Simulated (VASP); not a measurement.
# LiGdS2 (P4/mmm) in VASP: a series of runs, part 2 of 2

VASP 6.6.1. Earlier steps stand in the parts before.

**3. Single point, PBEsol+U, collinear spin, ferromagnetic start**

This run uses another cell than the first one, of 21.94 Å³/atom.

The input, INCAR:

```
SYSTEM = LiGdS2
PREC = Accurate ; ENCUT = 520
EDIFF = 1E-6 ; ISMEAR = -1
SIGMA = 0.05 ; LREAL = .FALSE.
LASPH = .TRUE. ; NELM = 150
ALGO = Normal ; ISIF = 2
LWAVE = .FALSE. ; LCHARG = .FALSE.
ISPIN = 2 ; MAGMOM = 0 9.1 0 0
LORBIT = 11 ; LMAXMIX = 6
LDAU = .TRUE. ; LDAUTYPE = 2
LDAUL = -1 3 -1 ; LDAUU = 0 4.5 0
LDAUJ = 0 0 0 ; LDAUPRINT = 1
GGA = PS ; NBANDS = 28
```

The input, KPOINTS:

```
Automatic mesh
0
G
  6 6 5
  0 0 0
```

The input, POSCAR:

```
LiGdS2
1.0
    4.0149505936      0.0000000000      0.0000000000
    0.0000000000      4.0149505936      0.0000000000
    0.0000000000      0.0000000000      5.4439794777
Li Gd S
1 1 2
Direct
    0.0000000000      0.0000000000      0.0000000000
    0.5000000000      0.5000000000      0.5000000000
    0.0000000000      0.0000000000      0.5000000000
    0.5000000000      0.5000000000      0.0000000000
```

Potentials or basis: VASP PAW PBE potentials, release 64 (Li_sv, Gd, S).

Started as:

```sh
$ cat potpaw_PBE.64/Li_sv/POTCAR potpaw_PBE.64/Gd/POTCAR potpaw_PBE.64/S/POTCAR > POTCAR
$ mpirun -np 1 vasp_std > vasp.out
```

Run time: 2.1 min. Hardware: 1 thread of AMD EPYC 9R45 (Zen 5), shared host; peak memory 0.26 GiB.

The run converged. Its results:

```
Free energy                                           : -29.5598 eV
Band gap on the k mesh                                : 0.14 eV (least direct gap 0.23 eV)
Net moment                                            : 7.00 μB per cell
Site moments                                          : Li -0.00; Gd +6.85; S -0.03, -0.02 μB
Valence electrons inside the program's atomic spheres : Li 2.04; Gd 15.08; S 3.75, 3.72
```

Levels at points of the mesh, in eV from the valence-band top:
Spin up:
```
           k point  band 17  band 18  band 19  band 20  band 21  band 22  band 23  band 24
(0.00, 0.00, 0.00)    -1.63    -0.15    -0.09    -0.09     0.14     2.58     2.84     2.84
(0.50, 0.00, 0.00)    -2.68    -1.89    -0.91     0.00     3.28     3.44     3.85     4.57
(0.50, 0.50, 0.00)    -1.85    -1.10    -1.10    -0.57     1.26     1.26     3.89     4.54
```
Spin down:
```tsv
k point	band 9	band 10	band 11	band 12	band 13	band 14	band 15	band 16	band 17	band 18
(0.00, 0.00, 0.00)	-1.74	-1.74	-0.34	-0.24	-0.24	0.63	3.02	3.11	3.20	3.20
(0.50, 0.00, 0.00)	-2.92	-2.62	-1.95	-0.86	-0.08	2.84	2.96	3.03	3.04	3.18
(0.50, 0.50, 0.00)	-2.86	-1.95	-1.22	-1.22	-0.59	1.74	1.74	2.98	2.98	3.14
```

Eigenvalues of the final occupation matrices:
| site | spin | trace | eigenvalues |
| --- | --- | --- | --- |
| site 2 f | 1 | 6.94 | 0.99 0.99 0.99 0.99 0.99 0.99 0.99 |
| site 2 f | 2 | 0.05 | 0.00 0.00 0.00 0.00 0.01 0.01 0.02 |

Caveat: the cutoff is under 1.25 times the usual one of these potentials, so pressure, stress and relaxed cells hold a basis-set (Pulay) error; the PAW data sets were made with another functional, which shifts forces and pressure a little; spin-orbit coupling is left out, which moves the levels of the heavy elements; a cell with one magnetic atom can't hold antiferromagnetic order, which such compounds often take.

**4. Single point, PBEsol+U, collinear spin, ferromagnetic start**

This run uses another cell than the first one, of 22.46 Å³/atom.

The input, INCAR:

```
SYSTEM = LiGdS2
  ALGO = Normal
  EDIFF = 1E-6
  ENCUT = 520
  GGA = PS
  ISIF = 2
  ISMEAR = -1
  ISPIN = 2
  LASPH = .True.
  LCHARG = .False.
  LDAU = .True.
  LDAUJ = 0 0 0
  LDAUL = -1 3 -1
  LDAUPRINT = 1
  LDAUTYPE = 2
  LDAUU = 0 4.5 0
  LMAXMIX = 6
  LORBIT = 11
  LREAL = .False.
  LWAVE = .False.
  MAGMOM = 0 9.1 0 0
  NBANDS = 28
  NELM = 150
  PREC = Accurate
  SIGMA = 0.05
```

The input, KPOINTS:

```
k-points
0
Gamma
  6 6 5
  0 0 0
```

The input, POSCAR:

```
LiGdS2
1.0
    4.0465656794      0.0000000000      0.0000000000
    0.0000000000      4.0465656794      0.0000000000
    0.0000000000      0.0000000000      5.4868472228
Li Gd S
1 1 2
Direct
    0.0000000000      0.0000000000      0.0000000000
    0.5000000000      0.5000000000      0.5000000000
    0.0000000000      0.0000000000      0.5000000000
    0.5000000000      0.5000000000      0.0000000000
```

Started as:

```sh
$ cat potpaw_PBE.64/Li_sv/POTCAR potpaw_PBE.64/Gd/POTCAR potpaw_PBE.64/S/POTCAR > POTCAR
$ mpirun -np 1 vasp_std > vasp.out
```

Wall time 2.2 min (1 thread of AMD EPYC 9R45 (Zen 5), shared host); peak memory 0.26 GiB.

Results (log left out):

- Free energy: -29.4914 eV
- Band gap on the k mesh: 0.17 eV (least direct gap 0.27 eV)
- Net moment: 7.00 μB per cell
- Site moments: Li -0.00; Gd +6.85; S -0.03, -0.02 μB
- Valence electrons inside the program's atomic spheres: Li 2.03; Gd 15.07; S 3.74, 3.71

Levels at points of the mesh, in eV from the valence-band top:
Spin up:
```csv
k point,band 18,band 19,band 20,band 21,band 22,band 23
"(0.00, 0.00, 0.00)",-0.18,-0.10,-0.10,0.17,2.53,2.81
"(0.50, 0.00, 0.00)",-1.83,-0.93,0.00,3.22,3.37,3.75
"(0.50, 0.50, 0.00)",-1.08,-1.08,-0.60,1.28,1.28,3.80
```
Spin down:
| k point | band 10 | band 11 | band 12 | band 13 | band 14 | band 15 | band 16 | band 17 |
| --- | --- | --- | --- | --- | --- | --- | --- | --- |
| (0.00, 0.00, 0.00) | -1.74 | -0.36 | -0.23 | -0.23 | 0.66 | 2.92 | 3.00 | 3.09 |
| (0.50, 0.00, 0.00) | -2.56 | -1.89 | -0.89 | -0.07 | 2.74 | 2.87 | 2.92 | 2.94 |
| (0.50, 0.50, 0.00) | -1.91 | -1.19 | -1.19 | -0.62 | 1.76 | 1.76 | 2.88 | 2.88 |

Eigenvalues of the final occupation matrices:
| site | spin | trace | eigenvalues |
| --- | --- | --- | --- |
| site 2 f | 1 | 6.94 | 0.99 0.99 0.99 0.99 0.99 0.99 0.99 |
| site 2 f | 2 | 0.05 | 0.00 0.00 0.00 0.00 0.01 0.01 0.02 |

Caveat: the cutoff is under 1.25 times the usual one of these potentials, so pressure, stress and relaxed cells hold a basis-set (Pulay) error; the PAW data sets were made with another functional, which shifts forces and pressure a little; spin-orbit coupling is left out, which moves the levels of the heavy elements; a cell with one magnetic atom can't hold antiferromagnetic order, which such compounds often take.

**5. Single point, PBEsol+U, collinear spin, ferromagnetic start**

This run uses another cell than the first one, of 22.98 Å³/atom.

The input, INCAR:

```
PREC     = Accurate       # precision mode
ENCUT    = 520            # plane-wave cutoff, eV
EDIFF    = 1E-6           # SCF threshold, eV
ISMEAR   = -1             # smearing method
SIGMA    = 0.05           # smearing width, eV
LREAL    = F              # projectors in reciprocal space
LASPH    = T              # aspherical terms in the spheres
NELM     = 150            # most SCF steps
ALGO     = Normal         # electronic algorithm
ISIF     = 2              # what is computed and relaxed
LWAVE    = F              # write WAVECAR
LCHARG   = F              # write CHGCAR
ISPIN    = 2              # spin polarisation
MAGMOM   = 0 9.1 0 0      # initial moments
LORBIT   = 11             # projections on sites
LMAXMIX  = 6              # l up to which the mixer works
LDAU     = T              # DFT+U
LDAUTYPE = 2            
LDAUL    = -1 3 -1        # shell
LDAUU    = 0 4.5 0        # U, eV
LDAUJ    = 0 0 0        
LDAUPRINT= 1            
GGA      = PS             # functional
NBANDS   = 28             # bands
```

The input, KPOINTS:

```
regular mesh
0
Gamma
  6 6 5
```

The input, POSCAR:

```
LiGdS2
1.0
    4.0776943310      0.0000000000      0.0000000000
    0.0000000000      4.0776943310      0.0000000000
    0.0000000000      0.0000000000      5.5290553986
Li Gd S
1 1 2
Direct
    0.0000000000      0.0000000000      0.0000000000
    0.5000000000      0.5000000000      0.5000000000
    0.0000000000      0.0000000000      0.5000000000
    0.5000000000      0.5000000000      0.0000000000
```

Started as:

```sh
$ cat potpaw_PBE.64/Li_sv/POTCAR potpaw_PBE.64/Gd/POTCAR potpaw_PBE.64/S/POTCAR > POTCAR
$ mpirun -np 1 vasp_std > vasp.out
```

Wall time 2.1 min (1 thread of AMD EPYC 9R45 (Zen 5), shared host); peak memory 0.27 GiB.

The run converged. Its results:

- Free energy: -29.4086 eV
- Band gap on the k mesh: 0.21 eV (least direct gap 0.30 eV)
- Net moment: 7.00 μB per cell
- Site moments: Li -0.00; Gd +6.86; S -0.03, -0.02 μB
- Valence electrons inside the program's atomic spheres: Li 2.03; Gd 15.05; S 3.73, 3.71

Levels at points of the mesh, in eV from the valence-band top:
Spin up:
| k point | band 18 | band 19 | band 20 | band 21 | band 22 | band 23 |
| --- | --- | --- | --- | --- | --- | --- |
| (0.00, 0.00, 0.00) | -0.21 | -0.09 | -0.09 | 0.21 | 2.49 | 2.77 |
| (0.50, 0.00, 0.00) | -1.78 | -0.95 | 0.00 | 3.16 | 3.30 | 3.65 |
| (0.50, 0.50, 0.00) | -1.06 | -1.06 | -0.63 | 1.29 | 1.29 | 3.71 |
Spin down:
| k point | band 10 | band 11 | band 12 | band 13 | band 14 | band 15 | band 16 | band 17 |
| --- | --- | --- | --- | --- | --- | --- | --- | --- |
| (0.00, 0.00, 0.00) | -1.74 | -0.38 | -0.23 | -0.23 | 0.70 | 2.82 | 2.89 | 2.98 |
| (0.50, 0.00, 0.00) | -2.50 | -1.84 | -0.91 | -0.07 | 2.65 | 2.77 | 2.82 | 2.84 |
| (0.50, 0.50, 0.00) | -1.87 | -1.17 | -1.17 | -0.65 | 1.79 | 1.79 | 2.78 | 2.78 |

Eigenvalues of the final occupation matrices:
| site | spin | trace | eigenvalues |
| --- | --- | --- | --- |
| site 2 f | 1 | 6.94 | 0.99 0.99 0.99 0.99 0.99 0.99 0.99 |
| site 2 f | 2 | 0.05 | 0.00 0.00 0.00 0.00 0.01 0.01 0.02 |

Caveat: the cutoff is under 1.25 times the usual one of these potentials, so pressure, stress and relaxed cells hold a basis-set (Pulay) error; the PAW data sets were made with another functional, which shifts forces and pressure a little; spin-orbit coupling is left out, which moves the levels of the heavy elements; a cell with one magnetic atom can't hold antiferromagnetic order, which such compounds often take. A k mesh can miss the band edges.

**6. Summary**

| cell | gap on the mesh (eV) | moment (μB) |
| --- | --- | --- |
| a = 3.983, b = 3.983, c = 5.400 Å, 4 atoms | 0.10 | 7.00 |
| a = 4.015, b = 4.015, c = 5.444 Å, 4 atoms | 0.14 | 7.00 |
| a = 4.047, b = 4.047, c = 5.487 Å, 4 atoms | 0.17 | 7.00 |
| a = 4.078, b = 4.078, c = 5.529 Å, 4 atoms | 0.21 | 7.00 |

Alike in all rows: task single point; level PBEsol+U; potentials or basis VASP PAW PBE potentials, release 64 (Li_sv, Gd, S); spin collinear, ferromagnetic start; Gd f U = 4.5 eV; k mesh 6 × 6 × 5; cutoff (eV) 520; smearing fermi-dirac 0.05 eV.

Caveats: the cutoff is under 1.25 times the usual one of these potentials, so pressure, stress and relaxed cells hold a basis-set (Pulay) error; the PAW data sets were made with another functional, which shifts forces and pressure a little; spin-orbit coupling is left out, which moves the levels of the heavy elements; a cell with one magnetic atom can't hold antiferromagnetic order, which such compounds often take.

Absolute energies hang on the potentials; compare differences alone.
